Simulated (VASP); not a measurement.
# Band-edge properties of AgCl, part 2 of 6

Wanted: where the band edges of AgCl lie, how heavy the carriers are and how strain moves the gap. The start is a computed cell from the Materials Project.

VASP 6.6.1, plane waves and PAW; the level of theory is named at each step.

So far, least gap on mesh and path (eV): step 3 (bands on a dense mesh) 0.304.

## 4. Effective masses

Level of this step: LDA; plane waves and PAW (Ag, Cl) (VASP).

Masses follow from the curvature at each edge; two step lengths test the parabola and the numerical noise.

INCAR

```
SYSTEM = AgCl
PREC = Accurate
ENCUT = 400
EDIFF = 1E-08
NELM = 100
ISMEAR = 0
SIGMA = 0.02
LREAL = .FALSE.
ALGO = Normal
GGA = CA
NBANDS = 15
LASPH = .TRUE.
LORBIT = 11
LWAVE = .FALSE.
LCHARG = .FALSE.
KPAR = 4
```

POSCAR

```
AgCl
1.0
    3.4339730000      0.0000000000      0.0000000000
    0.0000000000      3.4339730000      0.0000000000
    0.0000000000      0.0000000000      3.4339730000
Ag Cl
1 1
Direct
    0.0000000000      0.0000000000      0.0000000000
    0.5000000000      0.5000000000      0.5000000000
```

KPOINTS

```
Automatic mesh
0
Gamma
8 8 8
0 0 0
```

KPOINTS_OPT

```
points round the band edges
26
Reciprocal
  0.5000000000   0.0000000000   0.0000000000 1
  0.0000000000   0.0000000000   0.0000000000 1
  0.4956277298   0.0000000000   0.0000000000 1
  0.5043722702   0.0000000000   0.0000000000 1
  0.5000000000  -0.0043722702   0.0000000000 1
  0.5000000000   0.0043722702   0.0000000000 1
  0.5000000000   0.0000000000  -0.0043722702 1
  0.5000000000   0.0000000000   0.0043722702 1
  0.4836039867   0.0000000000   0.0000000000 1
  0.5163960133   0.0000000000   0.0000000000 1
  0.5000000000  -0.0163960133   0.0000000000 1
  0.5000000000   0.0163960133   0.0000000000 1
  0.5000000000   0.0000000000  -0.0163960133 1
  0.5000000000   0.0000000000   0.0163960133 1
 -0.0043722702   0.0000000000   0.0000000000 1
  0.0043722702   0.0000000000   0.0000000000 1
  0.0000000000  -0.0043722702   0.0000000000 1
  0.0000000000   0.0043722702   0.0000000000 1
  0.0000000000   0.0000000000  -0.0043722702 1
  0.0000000000   0.0000000000   0.0043722702 1
 -0.0163960133   0.0000000000   0.0000000000 1
  0.0163960133   0.0000000000   0.0000000000 1
  0.0000000000  -0.0163960133   0.0000000000 1
  0.0000000000   0.0163960133   0.0000000000 1
  0.0000000000   0.0000000000  -0.0163960133 1
  0.0000000000   0.0000000000   0.0163960133 1
```

The projector-augmented-wave data sets are Ag and Cl (LDA family, release 64).

Started as:

```sh
$ mpirun -np 4 vasp_std
```

The log of the run:

```text
[... set-up lines as in an earlier step ...]
 entering main loop
       N       E                     dE             d eps       ncg     rms          rms(c)
[... 10 cycles as in an earlier step ...]
DAV:  11    -0.639773800467E+01    0.26809E-06   -0.98729E-07  1323   0.959E-03    0.283E-03
DAV:  12    -0.639773800078E+01    0.38981E-08   -0.51341E-08  1324   0.340E-03
   1 F= -.63977380E+01 E0= -.63977380E+01  d E =-.617833E-12
 Start KPOINTS_OPT (optional k-point list driver)
k-point batch [1-26\26]
       N       E                     dE             ncg
DAV:   1     0.279691404188E+04   -0.35762E+04      804
DAV:   2     0.500805354239E+03   -0.22961E+04      948
DAV:   3     0.430392018795E+03   -0.70413E+02      927
DAV:   4     0.429989642117E+03   -0.40238E+00      990
DAV:   5     0.429984585340E+03   -0.50568E-02      920
DAV:   6     0.429984501871E+03   -0.83469E-04      997
DAV:   7     0.429984500317E+03   -0.15538E-05      927
DAV:   8     0.429984500289E+03   -0.28221E-07      941
DAV:   9     0.429984500286E+03   -0.28513E-08      705
```

Run time: 5 s. Hardware: 4 MPI ranks of Intel Xeon Platinum 8488C (Sapphire Rapids), shared host; peak memory 0.54 GiB; 18 s of CPU time.

From OUTCAR (step 4):

```text
The static configuration has the point symmetry O_h .

 Found     35 irreducible k-points:

   NELECT =      18.0000    total number of electrons

 E-fermi :   3.7655

 k-point     1 :       0.0000    0.0000    0.0000
  band No.  band energies     occupation
    ...
      5       1.8213      2.00000
      6       1.8213      2.00000
      7       2.1646      2.00000
      8       2.1646      2.00000
      9       2.1646      2.00000
     10       3.9823      0.00000
     11      12.9649      0.00000
     12      12.9649      0.00000
     13      17.0127      0.00000
     14      17.0127      0.00000
    ...

 k-point     2 :       0.1250    0.0000    0.0000
  band No.  band energies     occupation
    ...
      5       1.4688      2.00000
      6       1.6799      2.00000
      7       1.8288      2.00000
      8       2.5742      2.00000
      9       2.5742      2.00000
     10       4.7609      0.00000
     11      12.9546      0.00000
     12      12.9606      0.00000
     13      16.2072      0.00000
     14      16.2072      0.00000
    ...

  Total       -1.9712360     -1.9712360     -1.9712360      0.0000000     -0.0000000      0.0000000
  in kB      -77.9935308    -77.9935308    -77.9935308      0.0000000     -0.0000000      0.0000000
  external PRESSURE =     -77.9935308 kB  Pullay stress =       0.0000000 kB

  FREE ENERGIE OF THE ION-ELECTRON SYSTEM (eV)
  ---------------------------------------------------
  free  energy   TOTEN  =        -6.3977380008 eV

  energy  without entropy=       -6.3977380008  energy(sigma->0) =       -6.39773800

 total charge
# of ion       s       p       d       tot
------------------------------------------
    1        0.179   0.122   9.330   9.632
    2        1.607   3.416   0.000   5.023
--------------------------------------------------
tot          1.787   3.539   9.330  14.655

[... 9 parts as in an earlier step ...]

[... 5 further parts left out ...]
```

Numbers from this step:

```
bands                : 15
irreducible k-points : 35
Fermi energy         : 3.765 eV
pressure             : -7.799 GPa
```

Central differences; holes have negative curvature. Effective masses along the Cartesian axes:

```csv
edge,band from the gap,direction,step (Å⁻¹),mass (electron masses)
VBM,-1,x,0.008,-1.184
VBM,-2,x,0.008,-1.184
VBM,-1,y,0.008,-2.054
VBM,-2,y,0.008,-0.3225
VBM,-1,z,0.008,-2.055
VBM,-2,z,0.008,-0.3225
VBM,-1,x,0.03,-1.186
VBM,-2,x,0.03,-1.186
VBM,-1,y,0.03,-2.066
VBM,-2,y,0.03,-0.3255
VBM,-1,z,0.03,-2.066
VBM,-2,z,0.03,-0.3255
CBM,1,x,0.008,0.1737
CBM,1,y,0.008,0.1737
CBM,1,z,0.008,0.1737
CBM,1,x,0.03,0.1754
CBM,1,y,0.03,0.1754
CBM,1,z,0.03,0.1754
```

The run ends at a pressure of -7.80 GPa.

## 5. Bands with spin-orbit coupling

This step: LDA, spin-orbit coupling; plane waves and PAW (Ag, Cl) (VASP 6.6.1).

Spin-orbit coupling can split and shift the band edges, more so for heavy elements, so the bands are solved again with spinors.

INCAR

```
SYSTEM = AgCl
PREC = Accurate
ENCUT = 400
EDIFF = 1E-06
NELM = 100
ISMEAR = 0
SIGMA = 0.02
LREAL = .FALSE.
ALGO = Normal
GGA = CA
LNONCOLLINEAR = .TRUE.
MAGMOM = 0 0 0 0 0 0
NBANDS = 30
GGA_COMPAT = .FALSE.
LASPH = .TRUE.
LSORBIT = .TRUE.
LMAXMIX = 4
LORBIT = 11
LWAVE = .FALSE.
LCHARG = .FALSE.
KPAR = 4
ISIF = 2
```

POSCAR is that of step 4.

KPOINTS is that of step 4.

KPOINTS_OPT

```
Line mode
16
Line-mode
Reciprocal
  0.00000000   0.00000000   0.00000000 GAMMA
  0.00000000   0.50000000   0.00000000 X

  0.00000000   0.50000000   0.00000000 X
  0.50000000   0.50000000   0.00000000 M

  0.50000000   0.50000000   0.00000000 M
  0.00000000   0.00000000   0.00000000 GAMMA

  0.00000000   0.00000000   0.00000000 GAMMA
  0.50000000   0.50000000   0.50000000 R

  0.50000000   0.50000000   0.50000000 R
  0.00000000   0.50000000   0.00000000 X

  0.50000000   0.50000000   0.00000000 M
  0.50000000   0.50000000   0.50000000 R
```

Started as:

```sh
$ mpirun -np 4 vasp_ncl
```

The log of the run:

```text
[... set-up lines as in an earlier step ...]
 entering main loop
       N       E                     dE             d eps       ncg     rms          rms(c)
DAV:   1     0.999672248786E+02    0.99967E+02   -0.73359E+03  2132   0.892E+02
DAV:   2    -0.151714751972E+01   -0.10148E+03   -0.94927E+02  2370   0.230E+02
DAV:   3    -0.665155238203E+01   -0.51344E+01   -0.50914E+01  2490   0.524E+01
DAV:   4    -0.669611955153E+01   -0.44567E-01   -0.44548E-01  2354   0.544E+00
DAV:   5    -0.669665524168E+01   -0.53569E-03   -0.53568E-03  2480   0.597E-01    0.571E+00
DAV:   6    -0.643148993312E+01    0.26517E+00   -0.36171E-01  2402   0.977E+00    0.408E+00
DAV:   7    -0.642595718381E+01    0.55327E-02   -0.15163E-01  2322   0.261E+00    0.205E+00
DAV:   8    -0.642029338660E+01    0.56638E-02   -0.10006E-02  2238   0.107E+00    0.689E-01
DAV:   9    -0.641945683884E+01    0.83655E-03   -0.13108E-03  2404   0.483E-01    0.257E-01
DAV:  10    -0.641941945587E+01    0.37383E-04   -0.16773E-04  2376   0.148E-01    0.722E-02
DAV:  11    -0.641942864680E+01   -0.91909E-05   -0.53504E-05  2334   0.692E-02    0.245E-02
DAV:  12    -0.641942824823E+01    0.39857E-06   -0.45290E-06  2318   0.350E-02
   1 F= -.64194282E+01 E0= -.64194282E+01  d E =-.627516E-14  mag=     0.0000    -0.0000    -0.0000
 Start KPOINTS_OPT (optional k-point list driver)
k-point batch [1-35\96]
       N       E                     dE             ncg
DAV:   1     0.379546669381E+04   -0.84724E+04     2164
DAV:   2     0.286750423026E+03   -0.35087E+04     2370
DAV:   3     0.116648995726E+03   -0.17010E+03     2488
DAV:   4     0.115277472246E+03   -0.13715E+01     2346
DAV:   5     0.115259700382E+03   -0.17772E-01     2472
DAV:   6     0.115259388467E+03   -0.31191E-03     2374
DAV:   7     0.115259382112E+03   -0.63552E-05     2446
DAV:   8     0.115259381977E+03   -0.13484E-06     1682
[...]
k-point batch [71-96\96]
       N       E                     dE             ncg
DAV:   1     0.881069772074E+04   -0.12425E+05     1616
DAV:   2     0.632102908079E+04   -0.24897E+04     1768
DAV:   3     0.620498171960E+04   -0.11605E+03     1798
DAV:   4     0.620405514788E+04   -0.92657E+00     1740
DAV:   5     0.620404347117E+04   -0.11677E-01     1836
DAV:   6     0.620404327238E+04   -0.19879E-03     1776
DAV:   7     0.620404326849E+04   -0.38913E-05     1738
DAV:   8     0.620404326836E+04   -0.12024E-06     1190
```

It took 36 s on 4 MPI ranks; peak memory 0.88 GiB; 2.3 min of CPU time.

From OUTCAR (step 5):

```text
   k-points           NKPTS =     35   k-points in BZ     NKDIM =     35   number of bands    NBANDS=     30

   NELECT =      18.0000    total number of electrons

 E-fermi :   3.8880

 k-point     1 :       0.0000    0.0000    0.0000
  band No.  band energies     occupation
    ...
     14       2.0638      1.00000
     15       2.2147      1.00000
     16       2.2147      1.00000
     17       2.2147      1.00000
     18       2.2147      1.00000
     19       3.9818      0.00000
     20       3.9818      0.00000
     21      12.9655      0.00000
     22      12.9655      0.00000
     23      12.9655      0.00000
    ...

  Total       -1.9828028     -1.9828028     -1.9828028      0.0000000      0.0000000      0.0000000
  in kB      -78.4511788    -78.4511788    -78.4511788      0.0000000      0.0000000      0.0000000
  external PRESSURE =     -78.4511788 kB  Pullay stress =       0.0000000 kB

 POSITION                                       TOTAL-FORCE (eV/Angst)
 -----------------------------------------------------------------------------------
      0.00000      0.00000      0.00000         0.000000      0.000000      0.000000
      1.71699      1.71699      1.71699         0.000000      0.000000      0.000000
 -----------------------------------------------------------------------------------
    total drift:                                0.000000     -0.000000     -0.000000

  FREE ENERGIE OF THE ION-ELECTRON SYSTEM (eV)
  ---------------------------------------------------
  free  energy   TOTEN  =        -6.4194282482 eV

  energy  without entropy=       -6.4194282482  energy(sigma->0) =       -6.41942825

 Spin-Orbit-Coupling matrix elements
 Ion:    1  E_soc:     -0.0393369
 Ion:    2  E_soc:     -0.0040423

 magnetization (x)
# of ion       s       p       d       tot
------------------------------------------
    1       -0.000   0.000   0.000  -0.000
    2        0.000   0.000   0.000   0.000
--------------------------------------------------
tot         -0.000   0.000   0.000  -0.000

 magnetization (y)
# of ion       s       p       d       tot
------------------------------------------
    1        0.000   0.000   0.000   0.000
    2        0.000   0.000   0.000   0.000
--------------------------------------------------
tot          0.000   0.000   0.000   0.000

 magnetization (z)
# of ion       s       p       d       tot
------------------------------------------
    1       -0.000  -0.000  -0.000  -0.000
    2        0.000   0.000   0.000   0.000
--------------------------------------------------
tot         -0.000  -0.000  -0.000  -0.000

[... 7 parts as in an earlier step ...]

[... 9 further parts left out ...]
```

Numbers from this step:

| Quantity | Value |
| --- | --- |
| bands | 30 |
| free energy (TOTEN) | -6.419 eV |
| Fermi energy | 3.888 eV |
| pressure | -7.845 GPa |
| least gap on mesh and path | 0.2151 eV |
| least direct gap on mesh and path | 1.767 eV |

The spin moment in the PAW sphere vanishes on all atoms.

On-site spin-orbit energy by atom:

```csv
atom,on-site spin-orbit energy (eV)
Ag1,-0.0393
Cl2,-0.0040
```

The electronic bands at the labelled points (eV, zero at the valence-band top; v1 is the highest filled band, c1 the lowest empty one):

```csv
point,v4,v3,v2,v1,c1,c2,c3,c4
Γ,-1.55,-1.55,-1.55,-1.55,0.22,0.22,9.20,9.20
0.53 of the way,-0.66,-0.66,-0.51,-0.51,2.34,2.34,8.10,8.10
X,-0.15,-0.15,0.00,0.00,4.54,4.54,5.22,5.22
0.47 of the way,-1.29,-1.29,-0.39,-0.39,3.87,3.87,6.25,6.25
M,-1.55,-1.55,-0.95,-0.95,2.47,2.47,8.46,8.46
0.47 of the way,-1.54,-1.54,-0.49,-0.49,3.55,3.55,7.24,7.24
Γ,-1.55,-1.55,-1.55,-1.55,0.22,0.22,9.20,9.20
0.53 of the way,-0.93,-0.93,-0.72,-0.72,3.63,3.63,7.52,7.52
R,-0.30,-0.30,-0.17,-0.17,4.21,4.21,4.55,4.55
0.53 of the way,-1.44,-1.44,-0.22,-0.22,3.80,3.80,6.56,6.56
X,-0.15,-0.15,0.00,0.00,4.54,4.54,5.22,5.22
jump to M,-1.55,-1.55,-0.95,-0.95,2.47,2.47,8.46,8.46
0.47 of the way,-1.26,-1.26,-0.47,-0.47,2.90,2.90,6.37,6.37
R,-0.30,-0.30,-0.17,-0.17,4.21,4.21,4.55,4.55
```

Of the projections kept (Ag, Cl), the largest for each band there; the rest of the weight can lie on other orbitals:

```csv
point,v4,v3,v2,v1,c1,c2,c3,c4
Γ,Cl 0.97,Cl 0.97,Cl 0.97,Cl 0.97,Ag 0.73,Ag 0.73,Ag 1.00,Ag 1.00
X,Cl 0.60,Cl 0.60,Cl 0.59,Cl 0.59,Ag 0.70,Ag 0.70,Ag 0.55,Ag 0.55
M,Ag 1.00,Ag 1.00,Cl 1.00,Cl 1.00,Ag 1.00,Ag 1.00,Ag 0.56,Ag 0.56
Γ,Cl 0.97,Cl 0.97,Cl 0.97,Cl 0.97,Ag 0.73,Ag 0.73,Ag 1.00,Ag 1.00
R,Ag 0.64,Ag 0.64,Ag 0.66,Ag 0.66,Ag 1.00,Ag 1.00,Ag 1.00,Ag 1.00
X,Cl 0.60,Cl 0.60,Cl 0.59,Cl 0.59,Ag 0.70,Ag 0.70,Ag 0.55,Ag 0.55
```

## 6. Effective masses with spin-orbit coupling

The masses are taken again with the coupling, at the edges of the step before.

Changes to INCAR since step 5:

```diff
@@ -3,3 +3,3 @@
 ENCUT = 400
-EDIFF = 1E-06
+EDIFF = 1E-08
 NELM = 100
@@ -21,2 +21 @@
 KPAR = 4
-ISIF = 2
```

POSCAR is that of step 5.

KPOINTS is that of step 5.

KPOINTS_OPT

```
points round the band edges
26
Reciprocal
  0.5000000000   0.0000000000   0.0000000000 1
  0.0000000000   0.0000000000   0.0000000000 1
  0.4956277298   0.0000000000   0.0000000000 1
  0.5043722702   0.0000000000   0.0000000000 1
  0.5000000000  -0.0043722702   0.0000000000 1
  0.5000000000   0.0043722702   0.0000000000 1
  0.5000000000   0.0000000000  -0.0043722702 1
  0.5000000000   0.0000000000   0.0043722702 1
  0.4836039867   0.0000000000   0.0000000000 1
  0.5163960133   0.0000000000   0.0000000000 1
  0.5000000000  -0.0163960133   0.0000000000 1
  0.5000000000   0.0163960133   0.0000000000 1
  0.5000000000   0.0000000000  -0.0163960133 1
  0.5000000000   0.0000000000   0.0163960133 1
 -0.0043722702   0.0000000000   0.0000000000 1
  0.0043722702   0.0000000000   0.0000000000 1
  0.0000000000  -0.0043722702   0.0000000000 1
  0.0000000000   0.0043722702   0.0000000000 1
  0.0000000000   0.0000000000  -0.0043722702 1
  0.0000000000   0.0000000000   0.0043722702 1
 -0.0163960133   0.0000000000   0.0000000000 1
  0.0163960133   0.0000000000   0.0000000000 1
  0.0000000000  -0.0163960133   0.0000000000 1
  0.0000000000   0.0163960133   0.0000000000 1
  0.0000000000   0.0000000000  -0.0163960133 1
  0.0000000000   0.0000000000   0.0163960133 1
```

Started as:

```sh
$ mpirun -np 4 vasp_ncl
```

The log of the run:

```text
[... set-up lines as in an earlier step ...]
 entering main loop
       N       E                     dE             d eps       ncg     rms          rms(c)
[... 11 cycles as in an earlier step ...]
DAV:  12    -0.641942824878E+01    0.39802E-06   -0.45345E-06  2366   0.350E-02    0.111E-02
DAV:  13    -0.641942809491E+01    0.15387E-06   -0.46280E-07  2310   0.730E-03    0.782E-03
DAV:  14    -0.641942806729E+01    0.27613E-07   -0.91182E-08  2344   0.230E-03    0.563E-03
DAV:  15    -0.641942804850E+01    0.18796E-07   -0.37284E-08  2262   0.152E-03    0.125E-03
DAV:  16    -0.641942804802E+01    0.47316E-09   -0.78748E-09  1324   0.729E-04
   1 F= -.64194280E+01 E0= -.64194280E+01  d E =-.500212E-14  mag=    -0.0000     0.0000     0.0000
 Start KPOINTS_OPT (optional k-point list driver)
k-point batch [1-26\26]
       N       E                     dE             ncg
DAV:   1     0.295408733263E+04   -0.23498E+04     1584
DAV:   2     0.291242112668E+03   -0.26628E+04     1818
DAV:   3     0.162558018397E+03   -0.12868E+03     1812
DAV:   4     0.161529427706E+03   -0.10286E+01     1800
DAV:   5     0.161515217262E+03   -0.14210E-01     1814
DAV:   6     0.161514956652E+03   -0.26061E-03     1814
DAV:   7     0.161514951147E+03   -0.55049E-05     1840
DAV:   8     0.161514951024E+03   -0.12288E-06     1818
DAV:   9     0.161514951021E+03   -0.36463E-08     1216
```

It took 28 s on 4 MPI ranks; peak memory 0.89 GiB; 1.8 min of CPU time.

OUTCAR, selected parts (step 6):

```text
   NELECT =      18.0000    total number of electrons

 E-fermi :   3.8875

 k-point     1 :       0.0000    0.0000    0.0000
  band No.  band energies     occupation
    ...
     14       2.0631      1.00000
     15       2.2141      1.00000
     16       2.2141      1.00000
     17       2.2141      1.00000
     18       2.2141      1.00000
     19       3.9817      0.00000
     20       3.9817      0.00000
     21      12.9655      0.00000
     22      12.9655      0.00000
     23      12.9655      0.00000
    ...

  Total       -1.9779668     -1.9779668     -1.9779668     -0.0000000      0.0000000      0.0000000
  in kB      -78.2598393    -78.2598393    -78.2598393     -0.0000000      0.0000000      0.0000000
  external PRESSURE =     -78.2598393 kB  Pullay stress =       0.0000000 kB

  FREE ENERGIE OF THE ION-ELECTRON SYSTEM (eV)
  ---------------------------------------------------
  free  energy   TOTEN  =        -6.4194280480 eV

  energy  without entropy=       -6.4194280480  energy(sigma->0) =       -6.41942805

 Spin-Orbit-Coupling matrix elements
 Ion:    1  E_soc:     -0.0393407
 Ion:    2  E_soc:     -0.0040426

 magnetization (x)
# of ion       s       p       d       tot
------------------------------------------
    1       -0.000   0.000   0.000   0.000
    2        0.000   0.000   0.000   0.000
--------------------------------------------------
tot         -0.000   0.000   0.000   0.000

 magnetization (y)
# of ion       s       p       d       tot
------------------------------------------
    1        0.000   0.000  -0.000   0.000
    2        0.000   0.000   0.000   0.000
--------------------------------------------------
tot          0.000   0.000  -0.000   0.000

 magnetization (z)
# of ion       s       p       d       tot
------------------------------------------
    1        0.000   0.000   0.000   0.000
    2        0.000   0.000   0.000   0.000
--------------------------------------------------
tot          0.000   0.000   0.000   0.000

[... 9 parts as in an earlier step ...]

[... 9 further parts left out ...]
```

This step gave:

| Item | Value |
| --- | --- |
| SCF cycles | 16 |
| pressure | -7.826 GPa |
| least direct gap at k | -0.01640, 0, 0 |

The spin moment in the PAW sphere vanishes on all atoms.

On-site spin-orbit energy by atom:

```csv
atom,on-site spin-orbit energy (eV)
Ag1,-0.0393
Cl2,-0.0040
```

Central differences; holes have negative curvature. Effective masses along the Cartesian axes:

```csv
edge,band from the gap,direction,step (Å⁻¹),mass (electron masses)
VBM,-1,x,0.008,-1.185
VBM,-2,x,0.008,-1.185
VBM,-1,y,0.008,-0.5531
VBM,-2,y,0.008,-0.5531
VBM,-1,z,0.008,-0.5531
VBM,-2,z,0.008,-0.5531
VBM,-1,x,0.03,-1.187
VBM,-2,x,0.03,-1.187
VBM,-1,y,0.03,-0.5687
VBM,-2,y,0.03,-0.5687
VBM,-1,z,0.03,-0.5687
VBM,-2,z,0.03,-0.5687
CBM,1,x,0.008,0.1735
CBM,2,x,0.008,0.1735
CBM,1,y,0.008,0.1735
CBM,2,y,0.008,0.1735
CBM,1,z,0.008,0.1735
CBM,2,z,0.008,0.1735
CBM,1,x,0.03,0.1752
CBM,2,x,0.03,0.1752
CBM,1,y,0.03,0.1752
CBM,2,y,0.03,0.1752
CBM,1,z,0.03,0.1752
CBM,2,z,0.03,0.1752
```

(Part 2 of 6 ends here.)

[Lines on the potential files, build, host, timing and source positions are cut from VASP's logs without a mark.]

[Logs are printed without paths, hosts, clocks, repeated set-up lines and the standing remarks that a program may print on its own settings, such as how far it seeks lower states.]

[Hosts, paths, dates, database ids (printed as entryN), source tags and the programs' standing remarks are cut or masked in the printed files.]

[In band tables of VASP the shares of atoms and orbitals are scaled to a sum of 1 inside the atoms' spheres.]
